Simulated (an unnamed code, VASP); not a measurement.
# LaSb in two plane-wave programs

One calculation is typed for both programs; each brings its own data sets and cutoff. How far apart do they land? The cell is taken from a series of VASP runs on this material, whose earlier steps may have relaxed, scaled or displaced it; both programs get it as it stands.

Main program and level: unnamed code; plane waves, with VASP 6.6.1 beside it; band structure at r2SCAN, band structure at LDA, spin-orbit coupling and band structure at r2SCAN, spin-orbit coupling.

### 1. The starting structure

It takes space group Fm-3m (No. 225, cubic). Conventional cell: a = 6.490 Å, b = 6.490 Å, c = 6.490 Å, α = 90.00°, β = 90.00°, γ = 90.00°. Nearest to La lie 6 Sb at 3.25 Å. Nearest to Sb lie 6 La at 3.25 Å. Farther neighbours are not listed.

Coordinates:

```xyz
2
Lattice="0.0000 3.2450 3.2450 3.2450 0.0000 3.2450 3.2450 3.2450 0.0000" Properties=species:S:1:pos:R:3 pbc="T T T"
La    0.0000    0.0000    0.0000
Sb    3.2450    3.2450    3.2450
```

### 2. VASP: band structure, r2SCAN

A single point gives forces, pressure and levels at one fixed geometry, so differences don't come from the geometry; what else differs is listed under the comparison.

Lines of VASP's logs that name or quote its potential files are left out.

File INCAR:

```
SYSTEM = LaSb
PREC = Accurate
ENCUT = 350
EDIFF = 1E-06
NELM = 100
ISMEAR = 0
SIGMA = 0.03
LREAL = .FALSE.
ALGO = Normal
METAGGA = R2SCAN
LASPH = .TRUE.
NBANDS = 20
LORBIT = 11
LWAVE = .FALSE.
LCHARG = .FALSE.
KPAR = 4
```

File POSCAR:

```
LaSb
1.0
    0.0000000000      3.2450000000      3.2450000000
    3.2450000000      0.0000000000      3.2450000000
    3.2450000000      3.2450000000      0.0000000000
La Sb
1 1
Direct
    0.0000000000      0.0000000000      0.0000000000
    0.5000000000      0.5000000000      0.5000000000
```

File KPOINTS:

```
Automatic mesh
0
Gamma
6 6 6
0 0 0
```

File KPOINTS_OPT:

```
Line mode
10
Line-mode
Reciprocal
  0.00000000   0.00000000   0.00000000 GAMMA
  0.50000000   0.00000000   0.50000000 X

  0.50000000   0.00000000   0.50000000 X
  0.50000000   0.25000000   0.75000000 W

  0.50000000   0.25000000   0.75000000 W
  0.37500000   0.37500000   0.75000000 K

  0.37500000   0.37500000   0.75000000 K
  0.00000000   0.00000000   0.00000000 GAMMA

  0.00000000   0.00000000   0.00000000 GAMMA
  0.50000000   0.50000000   0.50000000 L

  0.50000000   0.50000000   0.50000000 L
  0.62500000   0.25000000   0.62500000 U

  0.62500000   0.25000000   0.62500000 U
  0.50000000   0.25000000   0.75000000 W

  0.50000000   0.25000000   0.75000000 W
  0.50000000   0.50000000   0.50000000 L

  0.50000000   0.50000000   0.50000000 L
  0.37500000   0.37500000   0.75000000 K

  0.62500000   0.25000000   0.62500000 U
  0.50000000   0.00000000   0.50000000 X
```

PAW data sets: La and Sb (PBE family, release 64).

Command:

```sh
> mpirun -np 4 vasp_std
```

Numbers of over 12 decimals in the logs are rounded to 6 here.

Log:

```text
[banner, memory and clock lines left out]
running    4 mpi-ranks, on    1 nodes
 distrk:  each k-point on    1 cores,    4 groups
 distr:  one band on    1 cores,    1 groups

 POSCAR found type information on POSCAR LaSb
 POSCAR found :  2 types and       2 ions
|                                                                             |
|               ----> ADVICE to this user running VASP <----                  |
|                                                                             |
|     You enforced a specific xc type in the INCAR file but a different       |
|     [... a line on the potential file left out ...]
|     I HOPE YOU KNOW WHAT YOU ARE DOING!                                     |
|                                                                             |

 LDA part: xc-table for (None), standard interpolation
 POSCAR, INCAR and KPOINTS ok, starting setup
 FFT: planning ... GRIDC
 FFT: planning ... GRID_SOFT
 FFT: planning ... GRID
 WAVECAR not read
 entering main loop
       N       E                     dE             d eps       ncg     rms          rms(c)
DAV:   1     0.654898917130E+02    0.65490E+02   -0.41365E+03   664   0.710E+02
DAV:   2    -0.487080697679E+02   -0.11420E+03   -0.99907E+02   724   0.157E+02
DAV:   3    -0.610237395095E+02   -0.12316E+02   -0.11929E+02   792   0.661E+01
DAV:   4    -0.621106502921E+02   -0.10869E+01   -0.10786E+01  1116   0.170E+01
DAV:   5    -0.621202662448E+02   -0.96160E-02   -0.96108E-02   896   0.153E+00    0.351E+00
DAV:   6    -0.584576916952E+02    0.36626E+01   -0.11462E+00   860   0.433E+00    0.272E+00
DAV:   7    -0.585020641469E+02   -0.44372E-01   -0.47717E-01  1040   0.423E+00    0.733E-01
DAV:   8    -0.584871269843E+02    0.14937E-01   -0.35803E-02  1048   0.133E+00    0.557E-01
DAV:   9    -0.584912141593E+02   -0.40872E-02   -0.22698E-02  1068   0.101E+00    0.159E-01
DAV:  10    -0.584905587194E+02    0.65544E-03   -0.20146E-03  1032   0.312E-01    0.103E-01
DAV:  11    -0.584904455409E+02    0.11318E-03   -0.10369E-03  1008   0.269E-01    0.322E-02
DAV:  12    -0.584904478315E+02   -0.22906E-05   -0.52689E-05   904   0.370E-02    0.226E-02
DAV:  13    -0.584904508286E+02   -0.29971E-05   -0.10515E-05  1108   0.330E-02    0.112E-02
DAV:  14    -0.584904560762E+02   -0.52476E-05   -0.36600E-06  1052   0.120E-02    0.687E-03
DAV:  15    -0.584904550193E+02    0.10569E-05   -0.31172E-07   568   0.574E-03    0.158E-03
DAV:  16    -0.584904544721E+02    0.54722E-06   -0.21182E-07   428   0.317E-03
   1 F= -.58490454E+02 E0= -.58490454E+02  d E =-.929965E-11
 Start KPOINTS_OPT (optional k-point list driver)
k-point batch [1-16\100]
       N       E                     dE             ncg
DAV:   1     0.727052678038E+03   -0.37270E+04      648
DAV:   2    -0.113437633131E+04   -0.18614E+04      756
DAV:   3    -0.133926365902E+04   -0.20489E+03      792
DAV:   4    -0.135278330201E+04   -0.13520E+02     1072
DAV:   5    -0.135297534249E+04   -0.19204E+00      904
DAV:   6    -0.135299707698E+04   -0.21734E-01     1068
DAV:   7    -0.135299725679E+04   -0.17981E-03      896
DAV:   8    -0.135299727033E+04   -0.13538E-04      976
DAV:   9    -0.135299727049E+04   -0.16258E-06      456
[...]
k-point batch [97-100\100]
       N       E                     dE             ncg
DAV:   1     0.493526194869E+04   -0.17155E+04      168
DAV:   2     0.449966982020E+04   -0.43559E+03      196
DAV:   3     0.445091891837E+04   -0.48751E+02      200
DAV:   4     0.444837774326E+04   -0.25412E+01      260
DAV:   5     0.444835863467E+04   -0.19109E-01      248
DAV:   6     0.444835753689E+04   -0.10978E-02      248
DAV:   7     0.444835752255E+04   -0.14341E-04      248
DAV:   8     0.444835752159E+04   -0.95759E-06      208
```

Parts of OUTCAR (step 2):

```text
ion  position               nearest neighbor table
   1  0.000  0.000  0.000-   2 3.25   2 3.25   2 3.25   2 3.25   2 3.25   2 3.25
   2  0.500  0.500  0.500-   1 3.25   1 3.25   1 3.25   1 3.25   1 3.25   1 3.25

  LATTYP: Found a face centered cubic cell.
 ALAT       =     6.4900000000

 Subroutine GETGRP returns: Found 48 space group operations
 (whereof 48 operations were pure point group operations)

The static configuration has the point symmetry O_h .

 Found     16 irreducible k-points:

   k-points           NKPTS =     16   k-points in BZ     NKDIM =     16   number of bands    NBANDS=     20

   dimension x,y,z NGX =    28 NGY =   28 NGZ =   28
   dimension x,y,z NGXF=    56 NGYF=   56 NGZF=   56

   ENCUT  =  350.0 eV  25.72 Ry    5.07 a.u.   7.00  7.00  7.00*2*pi/ulx,y,z

   NELECT =      16.0000    total number of electrons

 k-points in reciprocal lattice and weights: Automatic mesh
   0.00000000  0.00000000  0.00000000       0.005
   0.16666667  0.00000000  0.00000000       0.037
   0.33333333  0.00000000  0.00000000       0.037
   0.50000000  0.00000000  0.00000000       0.019
   0.16666667  0.16666667  0.00000000       0.028
   0.33333333  0.16666667  0.00000000       0.111
   0.50000000  0.16666667  0.00000000       0.111
  -0.33333333  0.16666667  0.00000000       0.111
  -0.16666667  0.16666667  0.00000000       0.056
[...]
-0.33333333  0.33333333  0.16666667       0.111
  -0.33333333  0.50000000  0.16666667       0.056

 average (electrostatic) potential at core
       1-103.1062       2 -89.4733

 E-fermi :   6.7407

 k-point     1 :       0.0000    0.0000    0.0000
  band No.  band energies     occupation
      1     -27.0038      2.00000
      2     -10.1943      2.00000
      3     -10.1943      2.00000
      4     -10.1943      2.00000
      5      -2.6099      2.00000
      6       6.8783      0.00000
      7       6.8783      0.00000
      8       6.8783      0.00000
      9       8.1875      0.00000
     10       8.1875      0.00000
    ...

 k-point     2 :       0.1667    0.0000    0.0000
  band No.  band energies     occupation
    ...
      4     -10.1972      2.00000
      5      -2.3102      2.00000
      6       5.6708      2.00000
      7       6.0949      2.00000
      8       6.0949      2.00000
      9       8.3271      0.00000
     10       8.5006      0.00000
     11       8.5006      0.00000
     12       9.2066      0.00000
     13       9.2066      0.00000
    ...

 k-point     3 :       0.3333    0.0000    0.0000
  band No.  band energies     occupation
    ...
      4     -10.2029      2.00000
      5      -1.6357      2.00000
      6       4.0712      2.00000
      7       5.2267      2.00000
      8       5.2267      2.00000
      9       8.6243      0.00000
     10       9.0284      0.00000
     11       9.0284      0.00000
     12       9.3543      0.00000
     13       9.3543      0.00000
    ...

  Total        0.7958233      0.7958233      0.7958233      0.0000000      0.0000000     -0.0000000
  in kB       18.6574862     18.6574862     18.6574862      0.0000000      0.0000000     -0.0000000
  external PRESSURE =      18.6574862 kB  Pullay stress =       0.0000000 kB

  energy-cutoff  :      350.00
  volume of cell :       68.34
      direct lattice vectors                 reciprocal lattice vectors
     0.000000000  3.245000000  3.245000000    -0.154083205  0.154083205  0.154083205
     3.245000000  0.000000000  3.245000000     0.154083205 -0.154083205  0.154083205
     3.245000000  3.245000000  0.000000000     0.154083205  0.154083205 -0.154083205

 POSITION                                       TOTAL-FORCE (eV/Angst)
 -----------------------------------------------------------------------------------
      0.00000      0.00000      0.00000         0.000000      0.000000      0.000000
      3.24500      3.24500      3.24500        -0.000000      0.000000      0.000000
 -----------------------------------------------------------------------------------
    total drift:                               -0.000000      0.000000      0.000000

  FREE ENERGIE OF THE ION-ELECTRON SYSTEM (eV)
  ---------------------------------------------------
  free  energy   TOTEN  =       -58.4904544721 eV

  energy  without entropy=      -58.4904544720  energy(sigma->0) =      -58.49045447

 total charge
# of ion       s       p       d       f       tot
--------------------------------------------------
    1        1.988   5.681   0.655   0.112   8.436
    2        1.105   1.467   0.009   0.000   2.581
--------------------------------------------------
tot          3.093   7.148   0.664   0.112  11.017

[... 3 further parts left out ...]
```

The run ends at a pressure of 1.87 GPa.

### 3. The unnamed code: band structure, r2SCAN

The unnamed code runs on its default PAW (the set named soft_2) files.

The same cell, functional, mesh and smearing now go to the unnamed code, which takes its cutoff from its data sets.

File input.yaml:

```yaml
crystal:
  lattice:
    - [0.0, 3.245, 3.245]
    - [3.245, 0.0, 3.245]
    - [3.245, 3.245, 0.0]
  atoms:
    - { symbol: La, position: [0.0, 0.0, 0.0] }
    - { symbol: Sb, position: [0.5, 0.5, 0.5] }
hamiltonian:
  xc: r2scan
  pseudopotentials: { kind: paw }
kpoints:
  mp_grid: { grid: [6, 6, 6] }
  band_path:
    path:
      - [0.0, 0.0, 0.0]
      - [0.16667, 0.0, 0.16667]
      - [0.33333, 0.0, 0.33333]
      - [0.5, 0.0, 0.5]
      - [0.5, 0.08333, 0.58333]
      - [0.5, 0.19444, 0.69444]
      - [0.5, 0.25, 0.75]
      - [0.45833, 0.29167, 0.75]
      - [0.40278, 0.34722, 0.75]
      - [0.375, 0.375, 0.75]
      - [0.20833, 0.20833, 0.41667]
      - [0.08333, 0.08333, 0.16667]
      - [0.0, 0.0, 0.0]
      - [0.22222, 0.22222, 0.22222]
      - [0.38889, 0.38889, 0.38889]
      - [0.51389, 0.47222, 0.51389]
      - [0.55556, 0.38889, 0.55556]
      - [0.61111, 0.27778, 0.61111]
      - [0.61111, 0.25, 0.63889]
      - [0.56944, 0.25, 0.68056]
      - [0.51389, 0.25, 0.73611]
      - [0.5, 0.27778, 0.72222]
      - [0.5, 0.38889, 0.61111]
      - [0.5, 0.47222, 0.52778]
      - [0.48611, 0.48611, 0.52778]
      - [0.43056, 0.43056, 0.63889]
      - [0.38889, 0.38889, 0.72222]
      - [0.59722, 0.19444, 0.59722]
      - [0.55556, 0.11111, 0.55556]
      - [0.5, 0.0, 0.5]
    npoints: 1
scf:
  occupations: { method: gaussian, width: 0.03 }
  n_extra_bands: 7
output:
  forces: true
  stress: true
  eigenvalues: true
  write_density: true
  write_potential: true
  elf: true
  volumetric_format: npy
```

Command:

```sh
> dft run input.yaml --threads 2 --pin off --max-ram 4608MiB --backend cpu --events-out ev --progress --plain --runs-dir out
```

Log:

```text
scf.n_extra_bands = 7 over 13 filled bands (N_el = 26.0): the run solves 20 bands
Engine: dft, aarch64-unknown-linux-gnu
Pseudopotentials: kind: paw
Pseudopotential: La, paw, valence charge 11, recommended cutoff 500 eV (meta_gga), La.paw
Pseudopotential: Sb, paw, valence charge 15, recommended cutoff 500 eV (meta_gga), Sb.paw
Functional definition: r2SCAN
  parameter k0 = 0.174
  parameter k1 = 0.065
  parameter a1 = 4.9479
  exchange = r2scan_x(k0 = k0, k1 = k1, a1 = a1)
  correlation = r2scan_c
Crystal: 2 atoms, lattice volume = 68.340 Å³
Basis set: ecut = 500 eV, 1807 PW (Γ), exchange–correlation on 144×144×144 points (64 copies of the dense FFT grid, shifted against one another)
Bands: 20, of which v1, the nominal top of the filled ones, is band 13 counted from 1 (12 counted from 0)
Symmetry: 48 space group operations
Space group: Fm-3m (ITA 225), of the structure as read, at distance tolerance 4.1e-5 Å
k-points: 16 of 216
Non-local potential: La, projectors of the file, l = 0: 3, l = 1: 2, l = 2: 2, l = 3: 3
Non-local potential: Sb, projectors of the file, l = 0: 2, l = 1: 2, l = 2: 2, l = 3: 2
PAW form: soft (Blöchl's): semilocal exchange-correlation on the pseudo side does not see the compensation charge
PAW frozen core: La, regenerated for the run's functional (the file was generated under x = pbe(κ = 0.804, μ = 0.219515), c = pbe(β = 0.066725))
PAW frozen core: Sb, regenerated for the run's functional (the file was generated under x = pbe(κ = 0.804, μ = 0.219515), c = pbe(β = 0.066725))
PAW one-centre angular grid: La, 974 points (default); XC on 160 Gauss nodes
PAW one-centre angular grid: Sb, 590 points (default); XC on 160 Gauss nodes
Initial density: superposition of atomic densities (neutral atoms: chi_scale 0, normalization atom), corrected by the library's trained network
Initial wavefunctions: pseudopotential atomic-orbital guess
Functional: x = r2scan, c = r2scan; τ floored in thin density (d = 2e-4 eV/Å³)
SCF iter   1: F=—  HF=-12766.830710 eV  |F-HF|=—  |Δ(HF+E_count)|=         —  Δρ=8.39e-3  dr2=9.38e-2  dr2_τ=4.80e-3  ethr=1.77e-3  ⟨swp⟩=6.0  Hψ=1476  notcnv=0  defer=1
preconditioner: auto → none  [insulator: Δε(μ)=0.255 eV  Ē_g=6.171 eV  σ=0.030 eV  W_gap=1.00  n_scr=14 (ndim 8)  ℏωp=12.7 eV  f_vac=0.000  D(μ)=0.00/eV (n_scr^D=0)  ε∞_Penn≈5.2]
SCF iter   2: F=—  HF=-12766.851509 eV  |F-HF|=—  |Δ(HF+E_count)|=   2.08e-2  Δρ=2.55e-3  dr2=6.77e-3  dr2_τ=1.28e-3  ethr=3.61e-4  ⟨swp⟩=3.0  Hψ=741  notcnv=0  defer=28
SCF iter   3: F=—  HF=-12766.849985 eV  |F-HF|=—  |Δ(HF+E_count)|=   1.52e-3  Δρ=1.40e-3  dr2=7.00e-4  dr2_τ=3.12e-5  ethr=2.60e-5  ⟨swp⟩=2.8  Hψ=587  notcnv=0  defer=28
SCF iter   4: F=—  HF=-12766.850431 eV  |F-HF|=—  |Δ(HF+E_count)|=   4.46e-4  Δρ=1.85e-4  dr2=3.04e-5  dr2_τ=8.31e-7  ethr=2.69e-6  ⟨swp⟩=2.4  Hψ=544  notcnv=0  defer=28
SCF iter   5: F=—  HF=-12766.850428 eV  |F-HF|=—  |Δ(HF+E_count)|=   2.74e-6  Δρ=3.52e-5  dr2=1.24e-6  dr2_τ=1.11e-8  ethr=1.17e-7  ⟨swp⟩=2.0  Hψ=513  notcnv=0  defer=28
SCF iter   6: F=—  HF=-12766.850428 eV  |F-HF|=—  |Δ(HF+E_count)|=   1.40e-7  Δρ=1.59e-5  dr2=2.64e-7  dr2_τ=4.51e-9  ethr=3.85e-10  ⟨swp⟩=14.6  Hψ=2777  notcnv=0
SCF iter   7: F=-12766.850428 eV  HF=-12766.850428 eV  |F-HF|=9.91e-9  |Δ(HF+E_count)|=   3.24e-8  Δρ=4.03e-6  dr2=1.73e-8  dr2_τ=1.21e-10  ethr=3.85e-10  ⟨swp⟩=9.1  Hψ=2087  notcnv=0
SCF 1 converged in 7 iterations: F = -12766.850428 eV  dr2 = 1.73e-8
  greatest PAW one-centre occupation: 0.993 electrons in one spin orbital (limit 2), on the Sb atom at site 1 (counted from 0), in its partial waves of l = 2
NSCF: frozen V_eff on 30 k-points
SCF converged after 7 iterations
Free energy (F): -12766.850428 eV
Harris-Foulkes:  -12766.850428 eV  (|F-HF|=9.91e-9)
Internal energy: -12766.850428 eV  (E = F + TS)
E sigma→0 (E₀):  -12766.850428 eV
Fermi energy:    9.681526 eV
--- Per-component energies (eV) ---
  E_band       = -227.874965
  E_kinetic    = 398.934200
  E_local      = -2065.275379  (includes V_loc(G=0)·N_el)
  E_nonlocal   = 458.218363
  E_hartree    = 900.916374
  E_xc         = -260.114782
  E_vxc        = -263.537110  (∫ρ·V_xc dr)
  E_paw        = -10041.295003  (= ΣΔE_a)
  E_vpaw       = -572.904497  (= ΣTr[D̂ρ^β])
  E_aug_tail   = -0.000001  (compensation charges beyond the density's cutoff)
  E_vtau       = 14.856763  (kinetic-family band-sum trace: ∫τ·v_τ [+ j·A + Jᵃ·Aᵃ] dr)
  E_ewald      = -2158.808750
  E_core_change = 0.574549  (= ΣΔE_core)
  E_smearing   = -0.000000  (= −TS)
  E_closure    = -0.000000  (closes the sum)
  Σ components = -12766.850428   (vs F -12766.850428, Δ=0.00e0)
--- Forces (eV/Å), atoms counted from 1 ---
  atom   1  La    -0.00000000     0.00000000     0.00000000
  atom   2  Sb     0.00000000    -0.00000000     0.00000000
  max |Σ_I F_I| component: 5.21e-29 eV/Å
--- Stress (GPa, compression-positive) ---
        1.995291      -0.000000      -0.000000
        0.000000       1.995291       0.000000
       -0.000000       0.000000       1.995291
  P = ⅓ Tr σ = 1.9953 GPa (19.953 kbar)
--- Band table (eV; the first three rows and the last of 16) ---
  k-point 0: bands = [... 9 lower, 0.3162, 9.7995, 9.7995, 9.7995, 11.1306, 11.1306, 11.1306, 11.7497, ... 3 higher]
  k-point 1: bands = [... 9 lower, 0.6167, 8.6037, 9.0260, 9.0260, 11.2527, 11.4365, 11.4365, 12.1055, ... 3 higher]
  k-point 2: bands = [... 9 lower, 1.2917, 7.0098, 8.1609, 8.1609, 11.5365, 11.9290, 11.9290, 12.2328, ... 3 higher]
  k-point 15: bands = [... 9 lower, 1.1236, 8.0494, 8.0695, 8.4051, 10.9805, 11.9935, 12.1690, 12.2011, ... 3 higher]
```

Run time: 4.2 s. Hardware: 2 threads of Arm Neoverse V1, shared host; peak memory 0.54 GiB.

### 4. Differences

Known differences besides the potentials themselves: VASP keeps PBE cores, the unnamed code makes them for the functional; the data sets hold 26 valence electrons in the unnamed code (default PAW (the set named soft_2) files) and 16 in VASP; the cutoff is 500 eV in the unnamed code and 350 eV in VASP. Total energies have different zeros and are not compared.

Compared:

```tsv
quantity	unnamed code	VASP	difference
pressure (GPa)	2.00	1.87	+0.13
```

Levels from 3 eV below to 2 eV above the Fermi level differ by 11 meV r.m.s. and 37 meV at most; each VASP level is matched to the nearest of the unnamed code, which flatters the figure a little.

(Part 1 of 2 ends here.)

[Lines on the potential files, build, host, timing and source positions are cut from VASP's logs without a mark.]

[Logs are printed without paths, hosts, clocks, repeated set-up lines and the standing remarks that a program may print on its own settings, such as how far it seeks lower states.]

[Hosts, paths, dates, database ids (printed as entryN), source tags and the programs' standing remarks are cut or masked in the printed files.]
